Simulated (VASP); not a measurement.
# Re2C (P6_3/mmc) in VASP: single point with r2SCAN

Aim: the single point of Re2C with r2SCAN.

Program: VASP 6.6.1. These are calculated values, not measurements. Logs are shortened: lines on timing, memory, paths and dates and some standing lists are left out, and cuts for length are marked.

### 1 The cell of the first run

It takes space group P6_3/mmc (No. 194, hexagonal). Conventional cell: a = 2.718 Å, b = 2.718 Å, c = 9.503 Å, α = 90.00°, β = 90.00°, γ = 120.00°. Re (site symmetry 3m) has 3 C at 2.07 Å and 10 Re at 2.58 to 2.72 Å within 2.8 Å. Within 2.8 Å of C (site symmetry -6m2) lie 6 Re at 2.07 Å and 6 C at 2.72 Å.

### 2 Single point, r2SCAN (10.13 Å³/atom)

Input file POSCAR:

```
Re2C
1.0
    2.7177385873      0.0000000000      0.0000000000
   -1.3588692936      2.3536306574      0.0000000000
    0.0000000000      0.0000000000      9.5028221583
Re C
4 2
Direct
    0.3333333333      0.6666666667      0.6078314739
    0.6666666667      0.3333333333      0.1078314739
    0.6666666667      0.3333333333      0.3921685261
    0.3333333333      0.6666666667      0.8921685261
    0.3333333333      0.6666666667      0.2500000000
    0.6666666667      0.3333333333      0.7500000000
```

Input file INCAR.step1:

```
PREC     = Accurate       # precision mode
ENCUT    = 770            # plane-wave cutoff, eV
ISMEAR   = 0              # smearing method
SIGMA    = 0.1            # smearing width, eV
LREAL    = False          # projectors in reciprocal space
LASPH    = True           # aspherical terms in the spheres
NELM     = 120            # most SCF steps
NBANDS   = 43             # bands
GGA      = PE             # functional
ALGO     = Normal         # electronic algorithm
EDIFF    = 1E-5           # SCF threshold, eV
LWAVE    = True           # write WAVECAR
LCHARG   = False          # write CHGCAR
GGA_COMPAT= False
```

Input file INCAR.step2:

```
PREC     = Accurate       # precision mode
ENCUT    = 770            # plane-wave cutoff, eV
EDIFF    = 1E-6           # SCF threshold, eV
ISMEAR   = 0              # smearing method
SIGMA    = 0.1            # smearing width, eV
LREAL    = False          # projectors in reciprocal space
LASPH    = True           # aspherical terms in the spheres
NELM     = 120            # most SCF steps
ALGO     = Normal         # electronic algorithm
ISIF     = 2              # what is computed and relaxed
LWAVE    = False          # write WAVECAR
LCHARG   = False          # write CHGCAR
METAGGA  = R2SCAN         # meta-GGA
LMIXTAU  = True         
NBANDS   = 43             # bands
ISTART   = 1            
GGA_COMPAT= False
```

Input file KPOINTS:

```
Automatic mesh
0
Gamma
  15 15 4
```

Potentials or basis: VASP PAW PBE potentials, release 64 (Re_sv_GW, C).

Run with:

```console
$ cat potpaw_PBE.64/Re_sv_GW/POTCAR potpaw_PBE.64/C/POTCAR > POTCAR
$ cp INCAR.step1 INCAR
$ mpirun -np 1 vasp_std > vasp.out
$ cp INCAR.step2 INCAR
$ mpirun -np 1 vasp_std > vasp.out
```

OUTCAR:

```text
PREC = Accurate
   ENCUT = 770
   EDIFF = 1E-6
   ISMEAR = 0
   LREAL = False
   LASPH = True
   NELM = 120
   ISIF = 2
   METAGGA = R2SCAN
   ISTART = 1

 ion  position               nearest neighbor table
   1  0.333  0.667  0.608-   6 2.07   6 2.07   6 2.07   3 2.58   3 2.58   3 2.58   4 2.70
   2  0.667  0.333  0.108-   5 2.07   5 2.07   5 2.07   4 2.58   4 2.58   4 2.58   3 2.70
   3  0.667  0.333  0.392-   5 2.07   5 2.07   5 2.07   1 2.58   1 2.58   1 2.58   2 2.70
   4  0.333  0.667  0.892-   6 2.07   6 2.07   6 2.07   2 2.58   2 2.58   2 2.58   1 2.70
   5  0.333  0.667  0.250-   2 2.07   3 2.07   2 2.07   3 2.07   2 2.07   3 2.07
   6  0.667  0.333  0.750-   1 2.07   4 2.07   1 2.07   4 2.07   1 2.07   4 2.07

  LATTYP: Found a hexagonal cell.
 ALAT       =     2.7177385873
 C/A-ratio  =     3.4965916894

  Lattice vectors:

 A1 = (   2.7177385873,   0.0000000000,   0.0000000000)
 A2 = (  -1.3588692936,   2.3536306574,   0.0000000000)
 A3 = (   0.0000000000,   0.0000000000,   9.5028221583)

Analysis of symmetry for initial positions (statically):
=====================================================================
 Subroutine PRICEL returns:
 Original cell was already a primitive cell.

 Routine SETGRP: Setting up the symmetry group for a
 hexagonal supercell.

 Subroutine GETGRP returns: Found 24 space group operations
 (whereof 12 operations were pure point group operations)
 out of a pool of 24 trial point group operations.

The static configuration has the point symmetry D_3d.
 The point group associated with its full space group is D_6h.

Analysis of symmetry for dynamics (positions and initial velocities):
=====================================================================
 Subroutine PRICEL returns:
 Original cell was already a primitive cell.

 Routine SETGRP: Setting up the symmetry group for a
 hexagonal supercell.

 Subroutine GETGRP returns: Found 24 space group operations
 (whereof 12 operations were pure point group operations)
 out of a pool of 24 trial point group operations.

The dynamic configuration has the point symmetry D_3d.
 The point group associated with its full space group is D_6h.

 Subroutine INISYM returns: Found 24 space group operations
 (whereof 12 operations are pure point group operations),
 and found     1 'primitive' translations

----------------------------------------------------------------------------------------

[... 91 lines left out ...]
   PREC   = accura    normal or accurate (medium, high low for compatibility)
   ISTART =      1    job   : 0-new  1-cont  2-samecut
   ICHARG =      0    charge: 1-file 2-atom 10-const
   ISPIN  =      1    spin polarized calculation?
   LNONCOLLINEAR =      F non collinear calculations
   LSORBIT =      F    spin-orbit coupling
   LASPH  =      T    aspherical Exc in radial PAW
   ENCUT  =  770.0 eV  56.59 Ry    7.52 a.u.   6.15  6.15 21.50*2*pi/ulx,y,z
   NELM   =    120;   NELMIN=  2; NELMDL=  0     # of ELM steps
   EDIFF  = 0.1E-05   stopping-criterion for ELM
   LREAL  =      F    real-space projection
[... 7 lines left out ...]
   TEBEG  =    0.0;   TEEND  =   0.0 temperature during run
   PSTRESS=    0.0 pullay stress
   NELECT =      68.0000    total number of electrons
   NUPDOWN=      -1.0000    fix difference up-down
   EMIN   =  10.00;   EMAX   =-10.00  energy-range for DOS
   EFERMI =   0.00;   METHOD = LEGACY
   ISMEAR =     0;   SIGMA  =   0.10  broadening in eV -4-tet -1-fermi 0-gaus
   EFERMI_NEDOS =   21; number of points for ismear=-14 and -15
   IALGO  =     38    algorithm
   IMIX   =      4    mixing-type and parameters
     AMIX     =   0.40;   BMIX     =  1.00
     AMIX_MAG =   1.60;   BMIX_MAG =  1.00
  volume/ion in A,a.u.               =      10.13        68.37
  Fermi-wavevector in a.u.,A,eV,Ry     =   1.699463  3.211519 39.295980  2.888173
  Thomas-Fermi vector in A             =   2.779775
   LORBIT       =      0    0 simple, 1 ext, 2 COOP (PROOUT), +10 PAW based schemes
   METAGGA = R2SCAN    functional components
   LHFCALC =     F    Hartree Fock is set to
   AEXX    =    0.0000 exact exchange contribution
   IVDW    =     0    specifies the selected vdW correction
   LEPSILON=     F    determine dielectric tensor
   LRPA    =     F    only Hartree local field effects (RPA)
 non-spin polarized calculation
 Gauss-broadening in eV      SIGMA  =   0.10
  energy-cutoff  :      770.00
  volume of cell :       60.79
 maximum number of plane-waves:      2982
 NGX is ok and might be reduce to    28
   NGX = 13   NGY = 13   NGZ = 43

 number of electron      68.0000000 magnetization

 Free energy of the ion-electron system (eV)
  ---------------------------------------------------
  ext. energy  EPLUGINS =         0.00000000
  ---------------------------------------------------
  free energy    TOTEN  =      -235.22925590 eV

  energy without entropy =     -235.22523155  energy(sigma->0) =     -235.22724373

 E-fermi :  15.3810     XC(G=0): -16.3438

 val. band max:       15.3341928107   @ k =   0.2000  -0.0000   0.2500
 cond. band min:      15.4202980355   @ k =   0.2000   0.0667   0.5000
 fundamental gap:      0.0861052248
 Fermi energy:        15.3810364643

 k-point     1 :       0.0000    0.0000    0.0000
  band No.  band energies     occupation
      1     -67.1916      2.00000
      2     -67.1614      2.00000
      3     -67.0470      2.00000
      4     -67.0162      2.00000
      5     -29.2933      2.00000
      6     -28.8153      2.00000
[... 1093 lines left out ...]
     42      21.2491      0.00000
     43      22.3064      0.00000

 [... further k-points ...]
[... 5 lines left out ...]
  --------------------------------------------------------------------------------------
  -------------------------------------------------------------------------------------
  Total       27.0267671     27.0267671     27.0667236      0.0000000      0.0000000      0.0000000
  in kB      712.3707639    712.3707639    713.4239352      0.0000000      0.0000000      0.0000000
  external PRESSURE =     712.7218210 kB  Pullay stress =       0.0000000 kB

 VOLUME and BASIS-vectors are now :
 -----------------------------------------------------------------------------
  energy-cutoff  :      770.00
  volume of cell :       60.79
      direct lattice vectors                 reciprocal lattice vectors
     2.717738587  0.000000000  0.000000000     0.367952976  0.212437749  0.000000000
    -1.358869294  2.353630657  0.000000000     0.000000000  0.424875499  0.000000000
     0.000000000  0.000000000  9.502822158     0.000000000  0.000000000  0.105231897

 POSITION                                       TOTAL-FORCE (eV/Angst)
 -----------------------------------------------------------------------------------
     -0.00000      1.56909      5.77611         0.000000     -0.000000     -0.034982
      1.35887      0.78454      1.02470        -0.000000      0.000000     -0.034982
      1.35887      0.78454      3.72671        -0.000000      0.000000      0.034982
     -0.00000      1.56909      8.47812         0.000000     -0.000000      0.034982
     -0.00000      1.56909      2.37571         0.000000      0.000000      0.000000
      1.35887      0.78454      7.12712         0.000000      0.000000      0.000000
 -----------------------------------------------------------------------------------
    total drift:                               -0.000000      0.000000     -0.000000

  FREE ENERGIE OF THE ION-ELECTRON SYSTEM (eV)
  ---------------------------------------------------
  free  energy   TOTEN  =      -235.2292559044 eV

  energy  without entropy=     -235.2252315543  energy(sigma->0) =     -235.22724373
```

It took 18 min on 1 thread of Intel Xeon 6975P-C (Granite Rapids), shared host; peak memory 0.49 GiB.

What came out:

- Free energy: -235.2293 eV
- Pressure: 71.3 GPa
- Largest force: 0.035 eV/Å
- Band gap on the k mesh: zero (bands 34 and 35 overlap by 4.06 eV)

Forces in eV/Å, atoms in the order of the input:
```
Re   0.000  0.000 -0.035
Re   0.000  0.000 -0.035
Re   0.000  0.000  0.035
Re   0.000  0.000  0.035
C    0.000  0.000  0.000
C    0.000  0.000  0.000
```

Stress tensor (GPa, compression positive):
```
71.24  0.00  0.00
 0.00 71.24  0.00
 0.00  0.00 71.34
```

Caveat: the cell stands under pressure; the PAW data sets were made with another functional, which shifts forces and pressure a little; spin-orbit coupling is left out, which moves the levels of the heavy elements.

The gap in the log of VASP goes by the Fermi energy; the results here count the filled bands.